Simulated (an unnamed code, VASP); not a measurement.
# Os (Osmium) in two plane-wave programs, part 2 of 2

One calculation is typed for both programs; each brings its own data sets. How far apart do they land? The cell is taken from a series of runs on this material, whose earlier steps may have relaxed, scaled, displaced or heated it; both programs get it as it stands.

VASP 6.6.1 and the unnamed code.

So far. Step 2 (VASP: single point, PBE): The run ends at a pressure of 8.39 GPa, with forces up to 0.014 eV/Å.

### 3. The unnamed code: single point, PBE

Level of this step: the unnamed code beside VASP: Kohn-Sham DFT, plane waves, PBE (unnamed code).

Unnamed-code runs on PAW files that the input asks for by source.

The same cell, functional, mesh and smearing now go to the unnamed code, which takes its cutoff from its data sets.

input.yaml reads:

```yaml
crystal:
  lattice:
    - [5.4704, 0.0, 0.0]
    - [-1.3676, 2.3687526844, 4.319]
    - [1.3676, -2.3687526844, 4.319]
  atoms:
    - { symbol: Os, position: [0.1666666667, 0.4583333333, 0.7916666667] }
    - { symbol: Os, position: [0.1666666667, 0.9583333333, 0.2916666667] }
    - { symbol: Os, position: [0.6666666667, 0.4583333333, 0.7916666667] }
    - { symbol: Os, position: [0.6666666667, 0.9583333333, 0.2916666667] }
    - { symbol: Os, position: [0.3333333333, 0.5416666667, 0.2083333333] }
    - { symbol: Os, position: [0.3333333333, 0.0416666667, 0.7083333333] }
    - { symbol: Os, position: [0.8333333333, 0.5416666667, 0.2083333333] }
    - { symbol: Os, position: [0.8333333333, 0.0416666667, 0.7083333333] }
kpoints:
  mp_grid: { grid: [6, 6, 6] }
scf:
  occupations: { method: fermi_dirac, width: 0.08 }
  n_extra_bands: 8
hamiltonian:
  xc: pbe
  pseudopotentials: { kind: paw, source: dft }
output:
  forces: true
  core_levels:
    shells: { Os: ["4d", "4f"] }
    counted_from: fermi_level
    add_spin: false
```

On the command line:

```console
$ dft run input.yaml --threads 4 --pin off --max-ram 8192MiB --backend cpu --events-out ev --progress --plain --runs-dir out
```

Numbers of over 12 decimals in the logs are rounded to 6 here.

Log:

```text
scf.n_extra_bands = 8 over 64 filled bands (N_el = 128.0): the run solves 72 bands
Engine: dft, x86_64-unknown-linux-gnu
Pseudopotentials: kind: paw
Pseudopotential: Os, paw, valence charge 16, recommended cutoff 480 eV (normal), Os.paw
Functional definition: PBE
  parameter kappa = 0.804
  parameter beta = 0.066725
  exchange = pbe_x(kappa = kappa, mu = beta*pi^2/3)
  correlation = pbe_c(beta = beta)
Crystal: 8 atoms, lattice volume = 111.931 Å³
Basis set: ecut = 480 eV, 2667 PW (Γ), exchange–correlation on 80×80×80 points (8 copies of the dense FFT grid, shifted against one another)
Bands: 72, of which v1, the nominal top of the filled ones, is band 64 counted from 1 (63 counted from 0)
Symmetry: 32 space group operations
Space group: P63/mmc (ITA 194), of the structure as read, at distance tolerance 4.8e-5 Å
k-points: 46 of 216
Non-local potential: Os, projectors of the file, l = 0: 3, l = 1: 3, l = 2: 2
PAW form: soft (Blöchl's): semilocal exchange-correlation on the pseudo side does not see the compensation charge
PAW one-centre angular grid: Os, 590 points (default); XC on 64 Gauss nodes
Initial density: superposition of atomic densities (chi_scale 0.1, normalization cell)
Initial wavefunctions: pseudopotential atomic-orbital guess
Functional: x = pbe(κ = 0.804, μ = 0.219515), c = pbe(β = 0.066725)
SCF iter   1: F=—  HF=-91753.059528 eV  |F-HF|=—  |Δ(HF+E_count)|=         —  Δρ=5.89e-2  dr2=3.12e0  ethr=3.10e-3  ⟨swp⟩=5.7  Hψ=12458  notcnv=0  defer=1
preconditioner: auto → Kerker (q_TF=auto, 2.790 Å⁻¹)  [metal: Δε(μ)=0.040 eV  Ē_g=5.623 eV  σ=0.080 eV  W_gap=0.12  n_scr=44 (ndim 8)  ℏωp=28.1 eV  f_vac=0.000  D(μ)=3.53/eV (n_scr^D=18)]
SCF iter   2: F=—  HF=-91752.210599 eV  |F-HF|=—  |Δ(HF+E_count)|=   8.49e-1  Δρ=3.10e-2  dr2=7.80e-1  ethr=2.44e-3  ⟨swp⟩=2.4  Hψ=5783  notcnv=0
SCF iter   3: F=—  HF=-91751.998638 eV  |F-HF|=—  |Δ(HF+E_count)|=   2.12e-1  Δρ=5.54e-3  dr2=1.88e-2  ethr=6.09e-4  ⟨swp⟩=2.0  Hψ=5079  notcnv=0
SCF iter   4: F=—  HF=-91751.993830 eV  |F-HF|=—  |Δ(HF+E_count)|=   4.81e-3  Δρ=5.27e-4  dr2=8.88e-5  ethr=1.47e-5  ⟨swp⟩=2.0  Hψ=4784  notcnv=0
SCF iter   5: F=—  HF=-91751.993777 eV  |F-HF|=—  |Δ(HF+E_count)|=   5.32e-5  Δρ=6.32e-5  dr2=2.45e-6  ethr=6.93e-8  ⟨swp⟩=2.3  Hψ=6040  notcnv=0
SCF iter   6: F=—  HF=-91751.993777 eV  |F-HF|=—  |Δ(HF+E_count)|=   1.54e-7  Δρ=1.52e-5  dr2=1.57e-7  ethr=7.81e-11  ⟨swp⟩=7.0  Hψ=15336  notcnv=0
SCF iter   7: F=-91751.993777 eV  HF=-91751.993777 eV  |F-HF|=2.33e-10  |Δ(HF+E_count)|=   1.08e-8  Δρ=1.46e-6  dr2=1.54e-9  ethr=7.81e-11  ⟨swp⟩=4.0  Hψ=10668  notcnv=0
SCF 1 converged in 7 iterations: F = -91751.993777 eV  dr2 = 1.54e-9
  greatest PAW one-centre occupation: 0.998 electrons in one spin orbital (limit 2), on the Os atom at site 7 (counted from 0), in its partial waves of l = 0
── core hole 1/2: 4d of Os 0 ──
── 4d of Os 0: 272.828 eV over the cell without the hole, in 7 iterations ──
── core hole 2/2: 4f of Os 0 ──
── 4f of Os 0: 51.566 eV over the cell without the hole, in 7 iterations ──
SCF converged after 7 iterations
Free energy (F): -91751.993777 eV
Harris-Foulkes:  -91751.993777 eV  (|F-HF|=2.33e-10)
Internal energy: -91751.910949 eV  (E = F + TS)
E sigma→0 (E₀):  -91751.952363 eV
Entropy (-TS):   -0.082827 eV (-10.353 meV/atom)
Fermi energy:    26.640290 eV
--- Per-component energies (eV) ---
  E_band       = -438.865240
  E_kinetic    = 5495.644925
  E_local      = -5974.266349  (includes V_loc(G=0)·N_el)
  E_nonlocal   = -1386.378191
  E_hartree    = 2282.512343
  E_xc         = -3361.602093
  E_vxc        = -2596.753281  (∫ρ·V_xc dr)
  E_paw        = -71137.377149  (= ΣΔE_a)
  E_vpaw       = -542.136576  (= ΣTr[D̂ρ^β])
  E_aug_tail   = 0.000001  (compensation charges beyond the density's cutoff)
  E_ewald      = -17670.444437
  E_smearing   = -0.082827  (= −TS)
  E_closure    = 0.000000  (closes the sum)
  Σ components = -91751.993777   (vs F -91751.993777, Δ=0.00e0)
--- Forces (eV/Å), atoms counted from 1 ---
  atom   1  Os    -0.01285664    -0.00742278     0.00000000
  atom   2  Os    -0.01285664    -0.00742278     0.00000000
  atom   3  Os    -0.01285664    -0.00742278     0.00000000
  atom   4  Os    -0.01285664    -0.00742278     0.00000000
  atom   5  Os     0.01285664     0.00742278    -0.00000000
  atom   6  Os     0.01285664     0.00742278    -0.00000000
  atom   7  Os     0.01285664     0.00742278    -0.00000000
  atom   8  Os     0.01285664     0.00742278    -0.00000000
  max |Σ_I F_I| component: 1.21e-17 eV/Å
--- Band table (eV; the first three rows and the last of 46) ---
  k-point 0: bands = [... 60 lower, 26.4789, 26.4789, 26.4789, 26.4789, 26.6781, 28.3420, 28.3424, 28.7003, ... 4 higher]
  k-point 1: bands = [... 60 lower, 25.6223, 25.8334, 26.1199, 26.3590, 26.6339, 28.4857, 28.5492, 28.5669, ... 4 higher]
  k-point 2: bands = [... 60 lower, 25.0928, 25.4132, 25.7301, 26.3191, 26.4029, 27.3703, 27.4873, 27.6977, ... 4 higher]
  k-point 45: bands = [... 60 lower, 24.7874, 24.7874, 26.9402, 26.9402, 27.5110, 27.5110, 27.5110, 27.5110, ... 4 higher]
--- Core levels from the Fermi level (as output.core_levels.counted_from types it; a hole's nearest image at 5.1 Å) ---
  the holes have no spin, as output.core_levels.add_spin types it
  atom         alike  shell      binding/eV   shift/eV difference/eV images/eV   SCF
  Os 0             8     4d         272.828     +0.000       272.828         –     7
  Os 0             8     4f          51.566     +0.000        51.566         –     7
  the dataset of Os with a 4d hole: scattering error 0.003 eV (0.048 eV in the local channel); free atom: scalar-relativistic, large components (the file's core density is near none of the free atoms compared)
  the two lines of Os's 4d: 4d3/2 +8.717 eV and 4d5/2 -5.811 eV off its levels, 2 : 3 in strength
  the dataset of Os with a 4f hole: scattering error 0.003 eV (0.045 eV in the local channel); free atom: scalar-relativistic, large components (the file's core density is near none of the free atoms compared)
  the two lines of Os's 4f: 4f5/2 +1.529 eV and 4f7/2 -1.147 eV off its levels, 3 : 4 in strength
```

Run time: 19 s. Hardware: 4 threads of Intel Xeon at 2.70GHz, shared host; peak memory 0.75 GiB.

### 4. Comparison

Known differences besides the potentials themselves: the data sets hold 128 valence electrons in the unnamed code (on PAW files that the input asks for by source) and 64 in VASP; the cutoff is 480 eV in the unnamed code and 520 eV in VASP. Total energies have different zeros and are not compared.

The forces differ by 0.24 meV/Å r.m.s.; no other quantity is compared for this pair.

### 5. Results

- r.m.s. force difference (single point, PBE): 0.24 meV/Å

The r.m.s. force difference is 0.24 meV/Å (single point, PBE), within the 12 meV/Å picked in this series as the mark of a large difference. The data sets hold unlike numbers of valence electrons (128 in the unnamed code and 64 in VASP), so part of the differences may come from the potentials. How closely two codes agree says nothing of how well the functional describes the real material.

[Lines on the potential files, build, host, timing and source positions are cut from VASP's logs without a mark.]

[Logs are printed without paths, hosts, clocks, repeated set-up lines and the standing remarks that a program may print on its own settings, such as how far it seeks lower states.]

[Hosts, paths, dates, database ids (printed as entryN), source tags and the programs' standing remarks are cut or masked in the printed files.]

[VASP runs that did not converge can be left out without a line of their own.]
